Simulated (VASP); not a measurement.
The system is SbAs.

```
CELL_PARAMETERS angstrom
2.03271 1.17359 3.71659
-2.03271 1.17359 3.71659
0.00000 -2.34718 3.71659
ATOMIC_POSITIONS crystal
Sb 0.77090 0.77090 0.77090
As 0.22910 0.22910 0.22910
```

The cell is a database's computed one.

| Item | Value |
| --- | --- |
| Program | VASP 6.6.1 |
| Task | relaxation of cell and atoms |
| Functional | PBE |
| Potentials or basis | VASP PAW PBE potentials, release 64 (Sb, As) |
| Cutoff | 600 eV |
| k mesh | 8 × 8 × 8 |
| Occupations | fermi-dirac, width 0.05 eV |
| Spin | no spin polarisation |

At the start: pressure 1.2 GPa; volume 26.60 Å³/atom.

Task: Where does the relaxation end?

Result: Over 9 steps the energy falls by 3.4 meV/atom and the volume is 26.78 Å³/atom (+0.7 %); space group R3m (No. 160, to 0.05 Å).

Step by step:
```
step  energy change (eV)  largest force (eV/Å)  pressure (GPa)  volume (Å³)
   1              0.0000                0.2063            1.25        53.20
   2             -0.0029                0.0819           -0.96        54.80
   3             -0.0052                0.0290           -0.11        54.15
   4             -0.0056                0.0276           -0.09        54.06
   5             -0.0065                0.0231           -0.04        53.77
   6             -0.0062                0.0152            0.11        53.18
   7             -0.0067                0.0210            0.02        53.54
   8             -0.0067                0.0208            0.02        53.53
   9             -0.0068                0.0095           -0.08        53.55
```

Final structure:
```xyz
2
Lattice="2.0545 1.1862 3.6625 -2.0545 1.1862 3.6625 0.0000 -2.3723 3.6625" Properties=species:S:1:pos:R:3 pbc="T T T"
Sb    0.0000    0.0000    8.4525
As    0.0000    0.0000    2.5351
```

Run time: the PBE cell relaxation behind this (2 atoms in its input) took 1.8 min (wall time) on one MPI rank of Intel Xeon 6975P-C (Granite Rapids). The command was `mpirun -np 1 vasp_std > vasp.out`. The host was shared, so the time is rough.
